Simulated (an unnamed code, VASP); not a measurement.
# MgCdS2: VASP beside the unnamed code, part 2 of 2

One calculation is typed for both programs; each brings its own data sets. How far apart do they land? The cell is taken from a series of runs on this material, whose earlier steps may have relaxed, scaled, displaced or heated it; both programs get it as it stands.

VASP 6.6.1 and the unnamed code.

So far: The structure; VASP: relaxation of cell and atoms, PBEsol.

**3. The unnamed code: relaxation of cell and atoms, PBEsol**

Level of this step: the unnamed code beside VASP: Kohn-Sham DFT, plane waves, PBEsol (unnamed code).

The unnamed code runs on its default PAW (the set named soft_2) files.

The same cell, functional, mesh and smearing now go to the unnamed code, which takes its cutoff from its data sets.

Contents of input.yaml:

```yaml
crystal:
  lattice:
    - [3.807676, 0.0, 0.0]
    - [0.0, 3.807676, 0.0]
    - [0.0, 0.0, 5.385704]
  atoms:
    - { symbol: Mg, position: [0.5, 0.5, 0.5] }
    - { symbol: Cd, position: [0.0, 0.0, 0.0] }
    - { symbol: S, position: [0.0, 0.0, 0.5] }
    - { symbol: S, position: [0.5, 0.5, 0.0] }
kpoints:
  mp_grid: { grid: [10, 10, 8] }
hamiltonian:
  xc: pbesol
scf:
  occupations: { method: gaussian, width: 0.01 }
output:
  forces: true
  stress: true
  eigenvalues: true
relax:
  adjacent_minimum: "off"
  f_tol: 0.005
  max_steps: 80
  cell: { stress_tol: 0.05 }
```

Started as:

```sh
$ dft run input.yaml --threads 2 --pin off --max-ram 5120MiB --backend cpu --events-out ev --progress --plain --runs-dir out
```

Numbers of over 12 decimals in the logs are rounded to 6 here.

Output:

```text
Engine: dft, aarch64-unknown-linux-gnu
Pseudopotentials: kind: paw
Pseudopotential: Mg, paw, valence charge 10, recommended cutoff 420 eV (normal), Mg.paw
Pseudopotential: Cd, paw, valence charge 20, recommended cutoff 420 eV (normal), Cd.paw
Pseudopotential: S, paw, valence charge 6, recommended cutoff 420 eV (normal), S.paw
Functional definition: PBEsol
  exchange = pbesol_x
  correlation = pbesol_c
Crystal: 4 atoms, lattice volume = 78.084 Å³
Basis set: ecut = 420 eV, 1489 PW (Γ), exchange–correlation on 54×54×72 points (8 copies of the dense FFT grid, shifted against one another)
Bands: 26, of which v1, the nominal top of the filled ones, is band 21 counted from 1 (20 counted from 0)
Symmetry: 16 space group operations
Space group: P4/mmm (ITA 123), of the structure as read, at distance tolerance 4.3e-5 Å
k-points: 105 of 800
Non-local potential: Mg, projectors of the file, l = 0: 3, l = 1: 2, l = 2: 1
Non-local potential: Cd, projectors of the file, l = 0: 3, l = 1: 2, l = 2: 2, l = 3: 1
Non-local potential: S, projectors of the file, l = 0: 2, l = 1: 2, l = 2: 2
PAW form: soft (Blöchl's): semilocal exchange-correlation on the pseudo side does not see the compensation charge
PAW frozen core: Mg, regenerated for the run's functional, and the local potential with it (the file was generated under x = pbe(κ = 0.804, μ = 0.219515), c = pbe(β = 0.066725))
PAW frozen core: Cd, regenerated for the run's functional, and the local potential with it (the file was generated under x = pbe(κ = 0.804, μ = 0.219515), c = pbe(β = 0.066725))
PAW frozen core: S, regenerated for the run's functional, and the local potential with it (the file was generated under x = pbe(κ = 0.804, μ = 0.219515), c = pbe(β = 0.066725))
PAW one-centre angular grid: Mg, 110 points (default); XC on 64 Gauss nodes
PAW one-centre angular grid: Cd, 590 points (default); XC on 64 Gauss nodes
PAW one-centre angular grid: S, 110 points (default); XC on 64 Gauss nodes
Initial density: superposition of atomic densities (neutral atoms: chi_scale 0, normalization atom), corrected by the library's trained network
Initial wavefunctions: pseudopotential atomic-orbital guess
Functional: x = pbesol(κ = 0.804, μ = 0.123457), c = pbesol(β = 0.046)
SCF iter   1: F=—  HF=-11869.862931 eV  |F-HF|=—  |Δ(HF+E_count)|=         —  Δρ=4.97e-3  dr2=2.52e-2  ethr=1.77e-3  ⟨swp⟩=6.3  Hψ=11892  notcnv=0
preconditioner: auto → Resta (q_TF=auto, 2.460 Å⁻¹)  ε∞=4.8  [insulator: Δε(μ)=0.052 eV  Ē_g=11.026 eV  σ=0.010 eV  W_gap=1.00  n_scr=20 (ndim 8)  ℏωp=21.4 eV  f_vac=0.000  D(μ)=0.00/eV (n_scr^D=0)  ε∞_Penn≈4.8]
SCF iter   2: F=—  HF=-11869.856866 eV  |F-HF|=—  |Δ(HF+E_count)|=   6.07e-3  Δρ=1.98e-3  dr2=4.70e-3  ethr=6.00e-5  ⟨swp⟩=2.9  Hψ=5282  notcnv=0  defer=104
SCF iter   3: F=—  HF=-11869.855721 eV  |F-HF|=—  |Δ(HF+E_count)|=   1.15e-3  Δρ=5.13e-4  dr2=2.54e-4  ethr=1.12e-5  ⟨swp⟩=2.0  Hψ=4256  notcnv=0  defer=104
SCF iter   4: F=—  HF=-11869.855715 eV  |F-HF|=—  |Δ(HF+E_count)|=   5.55e-6  Δρ=1.93e-4  dr2=3.14e-5  ethr=6.05e-7  ⟨swp⟩=2.3  Hψ=3540  notcnv=0  defer=104
SCF iter   5: F=—  HF=-11869.855862 eV  |F-HF|=—  |Δ(HF+E_count)|=   1.47e-4  Δρ=3.31e-5  dr2=7.14e-7  ethr=7.47e-8  ⟨swp⟩=2.4  Hψ=4209  notcnv=0  defer=104
SCF iter   6: F=-11869.855862 eV  HF=-11869.855862 eV  |F-HF|=9.05e-9  |Δ(HF+E_count)|=   4.73e-7  Δρ=6.36e-6  dr2=4.28e-8  ethr=2.38e-10  ⟨swp⟩=8.8  Hψ=12125  notcnv=0
SCF 1 converged in 6 iterations: F = -11869.855862 eV  dr2 = 4.28e-8
  greatest PAW one-centre occupation: 1.000 electrons in one spin orbital (limit 2), on the Cd atom at site 1 (counted from 0), in its partial waves of l = 0
relax step   1: F+E_penalty+E_count = -11869.85586237 eV  Δ(F+E_penalty+E_count) = +0.000e0 eV  max|allowed force component| = 1.933e-29 eV/Å  Δτ_max = 0.0000 Å  P = -3.152 GPa  Ω = 78.084 Å³  (6 SCF iters, dr2 threshold 1.00e-7 eV, accepted)
[...]
relax step   2: F+E_penalty+E_count = -11869.88637732 eV  Δ(F+E_penalty+E_count) = -3.051e-2 eV  max|allowed force component| = 2.278e-29 eV/Å  Δτ_max = 0.0000 Å  P = +1.069 GPa  Ω = 73.893 Å³  energy of the carried Pulay correction = +4.571e-4 eV  (5 SCF iters, dr2 threshold 4.00e-7 eV, accepted)
[...]
relax step   3: F+E_penalty+E_count = -11869.88936932 eV  Δ(F+E_penalty+E_count) = -2.992e-3 eV  max|allowed force component| = 1.670e-28 eV/Å  Δτ_max = 0.0000 Å  P = -0.078 GPa  Ω = 74.911 Å³  energy of the carried Pulay correction = +3.438e-4 eV  (4 SCF iters, dr2 threshold 4.00e-7 eV, accepted)
[...]
relax step   4: F+E_penalty+E_count = -11869.88939516 eV  Δ(F+E_penalty+E_count) = -2.584e-5 eV  max|allowed force component| = 5.640e-29 eV/Å  Δτ_max = 0.0000 Å  P = -0.001 GPa  Ω = 74.841 Å³  energy of the carried Pulay correction = +3.515e-4 eV  (4 SCF iters, dr2 threshold 1.97e-8 eV, accepted)
[...]
relax step   5: F+E_penalty+E_count = -11869.88901751 eV  Δ(F+E_penalty+E_count) = +3.776e-4 eV  max|allowed force component| = 3.905e-29 eV/Å  Δτ_max = 0.0000 Å  P = +0.001 GPa  Ω = 74.841 Å³  stress off target by 1.74e-2 GPa  SCF on the basis re-selected at this cell (its energy is not comparable with the rows above)  (5 SCF iters)
basis re-selected at this cell: Δ(F+E_penalty+E_count) = +3.776e-4 eV, ΔP = +0.002 GPa vs the last step (what re-selecting the basis moved, of the pressure what is left beyond the Pulay correction that the steps carried, after the strain that the cell walked since its last selection, with what the two solves' SCF thresholds leave and, on support functions, any second-order correction that the steps lacked; it is no m [...]
SCF converged after 5 iterations
Free energy (F): -11869.889018 eV
Harris-Foulkes:  -11869.889018 eV  (|F-HF|=1.82e-12)
Internal energy: -11869.889018 eV  (E = F + TS)
E sigma→0 (E₀):  -11869.889018 eV
Fermi energy:    8.817044 eV
--- Per-component energies (eV) ---
  E_band       = -772.833886
  E_kinetic    = 796.689403
  E_local      = -5383.336220  (includes V_loc(G=0)·N_el)
  E_nonlocal   = 190.634628
  E_hartree    = 2318.428488
  E_xc         = -397.912478
  E_vxc        = -435.047746  (∫ρ·V_xc dr)
  E_paw        = -5464.806313  (= ΣΔE_a)
  E_vpaw       = -578.630880  (= ΣTr[D̂ρ^β])
  E_aug_tail   = 0.000012  (compensation charges beyond the density's cutoff)
  E_ewald      = -3930.111258
  E_core_change = 0.524721  (= ΣΔE_core)
  E_smearing   = -0.000000  (= −TS)
  E_closure    = -0.000000  (closes the sum)
  Σ components = -11869.889018   (vs F -11869.889018, Δ=0.00e0)
--- Forces (eV/Å), atoms counted from 1 ---
  atom   1  Mg    -0.00000000    -0.00000000     0.00000000
  atom   2  Cd     0.00000000     0.00000000     0.00000000
  atom   3  S      0.00000000     0.00000000     0.00000000
  atom   4  S     -0.00000000    -0.00000000     0.00000000
  max |Σ_I F_I| component: 7.42e-29 eV/Å
--- Stress (GPa, compression-positive) ---
       -0.007331       0.000000       0.000000
        0.000000      -0.007331       0.000000
        0.000000       0.000000       0.017404
  P = ⅓ Tr σ = 0.0009 GPa (0.009 kbar)
--- Band table (eV; the first three rows and the last of 105) ---
  k-point 0: bands = [... 17 lower, 6.3361, 7.9266, 7.9290, 7.9290, 9.3451, 11.0113, 13.2292, 16.7938, ... 1 higher]
  k-point 1: bands = [... 17 lower, 6.3901, 7.5883, 7.8679, 7.8679, 9.6469, 11.3518, 13.2736, 16.8102, ... 1 higher]
  k-point 2: bands = [... 17 lower, 6.5422, 6.9656, 7.6986, 7.6986, 10.3227, 12.1488, 13.3958, 16.2029, ... 1 higher]
  k-point 104: bands = [... 17 lower, 5.2918, 5.2918, 5.5335, 5.7914, 12.4360, 13.0173, 15.5186, 15.5786, ... 1 higher]
--- Relaxed structure (4 steps of the walk, 4 accepted, 1 SCFs on fresh bases) ---
  F+E_penalty+E_count = -11869.88901751 eV   max|allowed force component| = 3.905e-29 eV/Å   (the final SCF, on the basis selected at the relaxed cell)
  cell:  # Å, volume = 74.8405 Å³
    - [3.753454, 0, 0.0]
    - [0, 3.753454, 0.0]
    - [0.0, 0.0, 5.312204]
  atoms:
    - { symbol: Mg, position: [0.500000, 0.500000, 0.500000] }
    - { symbol: Cd, position: [0, 0, 0.0] }
    - { symbol: S, position: [0, 0, 0.500000] }
    - { symbol: S, position: [0.500000, 0.500000, 0.0] }
```

The job ended after 21 s (2 threads of Arm Neoverse V2, shared host).

Reading the cycles: dr2 is the Hartree energy of the density residual (eV), the measure of convergence; HF is the Harris–Foulkes estimate of the energy, which meets the free energy F at convergence.

**4. Differences**

Known differences besides the potentials themselves: the data sets hold 42 valence electrons in the unnamed code (on its default PAW (the set named soft_2) files) and 26 in VASP; the cutoff is 420 eV in the unnamed code and 600 eV in VASP; the unnamed code makes its cores anew for this functional, VASP keeps those of its PBE data sets; the unnamed code adds a Pulay correction to the stress that steers its cell, VASP none. Total energies have different zeros and are not compared.

The two programs side by side:

| quantity | unnamed code | VASP | difference |
| --- | --- | --- | --- |
| volume (Å³) | 74.84 | 75.04 | -0.26 % |
| edge a after relaxation, in the typed setting (Å) | 3.753 | 3.757 | -0.10 % |
| edge c after relaxation, in the typed setting (Å) | 5.312 | 5.316 | -0.07 % |

**5. Results**

```yaml
difference_in_volume_relaxation_of_cell_and_atoms_pbesol: -0.26 %
```

What this shows: The difference in volume is -0.26 % (relaxation of cell and atoms, PBEsol), within the 1.2 % picked in this series as the mark of a large difference, as far as the stopping tolerances let one tell. The data sets hold unlike numbers of valence electrons (42 in the unnamed code and 26 in VASP), so part of the differences may come from the potentials. Such differences can come from data sets, numerical settings and the points named under the comparisons, not from the functional's error against experiment.

[Lines on the potential files, build, host, timing and source positions are cut from VASP's logs without a mark.]

[Logs are printed without paths, hosts, clocks, repeated set-up lines and the standing remarks that a program may print on its own settings, such as how far it seeks lower states.]

[Hosts, paths, dates, database ids (printed as entryN), source tags and the programs' standing remarks are cut or masked in the printed files.]

[VASP runs that did not converge can be left out without a line of their own.]
